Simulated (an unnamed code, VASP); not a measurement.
# SiO2: VASP beside the unnamed code, part 3 of 3

Wanted: the spread between two codes on one cell, functional and k mesh.

VASP 6.6.1 and the unnamed code.

So far: Starting point; the unnamed code: dielectric response, PBEsol; VASP: dielectric response, PBEsol; Comparison.

## Step 5: VASP: single point, HSE06

Level of this step: HSE06; plane waves and PAW (Si, O) (VASP).

With cell and atoms fixed, the geometry can't cause a difference; cores, projectors, grids and the points listed under the comparison can.

Contents of INCAR:

```
SYSTEM = SiO2
PREC = Accurate
ENCUT = 520
EDIFF = 1E-05
NELM = 100
ISMEAR = 0
SIGMA = 0.02
LREAL = .FALSE.
ALGO = Normal
LHFCALC = .TRUE.
AEXX = 0.25
GGA = PE
HFSCREEN = 0.2
LASPH = .TRUE.
NBANDS = 22
PRECFOCK = Fast
LWAVE = .FALSE.
LCHARG = .FALSE.
KPAR = 4
```

Contents of POSCAR:

```
SiO2
1.0
    4.1801000000      0.0000000000      0.0000000000
    0.0000000000      4.1801000000      0.0000000000
    0.0000000000      0.0000000000      2.6678000000
Si O
2 4
Direct
    0.0000000000      0.0000000000      0.0000000000
    0.5000000000      0.5000000000      0.5000000000
    0.3067000000      0.3067000000      0.0000000000
    0.1933000000      0.8067000000      0.5000000000
    0.6933000000      0.6933000000      0.0000000000
    0.8067000000      0.1933000000      0.5000000000
```

Contents of KPOINTS:

```
Automatic mesh
0
Gamma
4 4 6
0 0 0
```

The projector-augmented-wave data sets are Si and O (PBE family, release 64).

On the command line:

```console
$ mpirun -np 4 vasp_std
```

Numbers of over 12 decimals in the logs are rounded to 6 here.

The program printed:

```text
[banner, memory and clock lines left out]
running    4 mpi-ranks, on    1 nodes
[...]
LDA part: xc-table for (Slater+PW92), standard interpolation
 found WAVECAR, reading the header
 POSCAR, INCAR and KPOINTS ok, starting setup
[...]
reading WAVECAR
 the WAVECAR file was read successfully
 initial charge from wavefunction
 entering main loop
       N       E                     dE             d eps       ncg     rms          rms(c)
DAV:   1    -0.574273214528E+02   -0.57427E+02   -0.12045E+00  1104   0.862E+00    0.323E+00
DAV:   2    -0.574182131308E+02    0.91083E-02   -0.52521E-02  1296   0.180E+00    0.283E+00
DAV:   3    -0.574118011950E+02    0.64119E-02   -0.23691E-02  1218   0.105E+00    0.170E+00
DAV:   4    -0.574121022349E+02   -0.30104E-03   -0.22863E-03  1260   0.300E-01    0.911E-01
DAV:   5    -0.574118848229E+02    0.21741E-03   -0.15730E-04  1290   0.114E-01    0.512E-01
DAV:   6    -0.574118255651E+02    0.59258E-04   -0.93709E-05  1278   0.876E-02    0.289E-01
DAV:   7    -0.574118132159E+02    0.12349E-04   -0.10659E-05   798   0.339E-02    0.167E-01
DAV:   8    -0.574118095401E+02    0.36759E-05   -0.28601E-06   678   0.188E-02
   1 F= -.57411810E+02 E0= -.57411810E+02  d E =-.594823E-36
```

Parts of OUTCAR (step 5):

```text
 POSITION                                       TOTAL-FORCE (eV/Angst)
 -----------------------------------------------------------------------------------
      0.00000      0.00000      0.00000         0.000000      0.000000      0.000000
      2.09005      2.09005      1.33390         0.000000      0.000000      0.000000
      1.28204      1.28204      0.00000        -0.069661     -0.069661      0.000000
      0.80801      3.37209      1.33390         0.069661     -0.069661     -0.000000
      2.89806      2.89806      0.00000         0.069661      0.069661     -0.000000
      3.37209      0.80801      1.33390        -0.069661      0.069661      0.000000
 -----------------------------------------------------------------------------------
    total drift:                                0.000041      0.000027      0.000003

  FREE ENERGIE OF THE ION-ELECTRON SYSTEM (eV)
  ---------------------------------------------------
  free  energy   TOTEN  =       -57.4118095401 eV

  energy  without entropy=      -57.4118095401  energy(sigma->0) =      -57.41180954

[... 1 part as in an earlier step ...]

[... 2 further parts left out ...]
[key lines of the parts left out:]
E-fermi :   6.9837
```

## Step 6: unnamed code: single point, HSE06

The same cell, functional, mesh and smearing now go to the unnamed code, which takes its cutoff from its data sets.

Contents of input.yaml:

```yaml
crystal:
  lattice:
    - [4.1801, 0.0, 0.0]
    - [0.0, 4.1801, 0.0]
    - [0.0, 0.0, 2.6678]
  atoms:
    - { symbol: Si, position: [0.0, 0.0, 0.0] }
    - { symbol: Si, position: [0.5, 0.5, 0.5] }
    - { symbol: O, position: [0.3067, 0.3067, 0.0] }
    - { symbol: O, position: [0.1933, 0.8067, 0.5] }
    - { symbol: O, position: [0.6933, 0.6933, 0.0] }
    - { symbol: O, position: [0.8067, 0.1933, 0.5] }
hamiltonian:
  xc: { exchange: pbe, correlation: pbe, exx: { coeff: 0.25, omega: 0.2 } }
  pseudopotentials: { kind: paw }
kpoints:
  mp_grid: { grid: [4, 4, 6] }
scf:
  occupations: { method: gaussian, width: 0.02 }
  n_extra_bands: 5
output:
  forces: true
  stress: true
  eigenvalues: true
```

On the command line:

```console
$ dft run input.yaml --threads 4 --pin off --max-ram 9216MiB --backend cpu --events-out ev --progress --plain --runs-dir out
```

The program printed:

```text
[...]
--- Band table (eV; the first three rows and the last of 24) ---
  k-point 0: bands = [... 12 lower, 6.7225, 8.3536, 8.3536, 9.1688, 16.9295, 17.9119, 19.8365, 19.8365, ... 1 higher]
  k-point 1: bands = [... 12 lower, 5.5519, 8.0513, 8.0513, 8.8076, 18.1592, 19.8454, 21.4149, 21.4149, ... 1 higher]
  k-point 2: bands = [... 12 lower, 4.2077, 7.1446, 7.1446, 7.6666, 19.4533, 22.0093, 22.1798, 23.9217, ... 1 higher]
  k-point 23: bands = [... 12 lower, 7.3473, 7.3473, 7.5137, 7.5137, 18.5990, 18.5990, 22.3626, 22.3626, ... 1 higher]
[key lines of the parts left out:]
Free energy (F): -3547.845877 eV
Fermi energy:    13.049165 eV
P = ⅓ Tr σ = -0.6655 GPa (-6.655 kbar)
```

It took 9.8 s on 4 threads of Arm Neoverse V1, shared host; peak memory 0.93 GiB; 33 s of CPU time.

The run ends at a pressure of -0.67 GPa, with forces up to 0.084 eV/Å.

## Step 7: Comparison

What differs besides the data sets and the points named for the pairs above, as far as they apply: exact exchange at q = 0 is treated differently, which shows on coarse meshes; VASP keeps PBE cores, the unnamed code makes them for the functional; VASP takes a coarser grid for exact exchange (PRECFOCK = Fast). Total energies have different zeros and are not compared.

Both answers:

```tsv
quantity	unnamed code	VASP	difference
gap on the k mesh (eV)	7.761	7.745	+0.016
```

Forces (eV/Å; atoms numbered as in POSCAR):

```tsv
atom	unnamed code x, y, z	VASP x, y, z
Si1	0.000, 0.000, 0.000	0.000, 0.000, 0.000
Si2	0.000, 0.000, 0.000	0.000, 0.000, 0.000
O3	-0.059, -0.059, 0.000	-0.070, -0.070, 0.000
O4	0.059, -0.059, 0.000	0.070, -0.070, 0.000
O5	0.059, 0.059, 0.000	0.070, 0.070, 0.000
O6	-0.059, 0.059, 0.000	-0.070, 0.070, 0.000
```

The forces differ by 6.9 meV/Å r.m.s., which is 14.8 % of the r.m.s. force of 0.05 eV/Å (both taken over all components).

## Step 8: Outcome

| Property | Result |
| --- | --- |
| difference in ε∞ zz (dielectric response, PBEsol) | 0.84 % |
| r.m.s. force difference (single point, HSE06) | 6.9 meV/Å |

What this shows: The r.m.s. force difference is 6.9 meV/Å (single point, HSE06), within the 12 meV/Å picked in this series as the mark of a large difference. Differences of this kind measure data sets and numerical settings, not the functional's error against experiment.

[Lines on the potential files, build, host, timing and source positions are cut from VASP's logs without a mark.]

[Logs are printed without paths, hosts, clocks, repeated set-up lines and the standing remarks that a program may print on its own settings, such as how far it seeks lower states.]

[Hosts, paths, dates, database ids (printed as entryN), source tags and the programs' standing remarks are cut or masked in the printed files.]
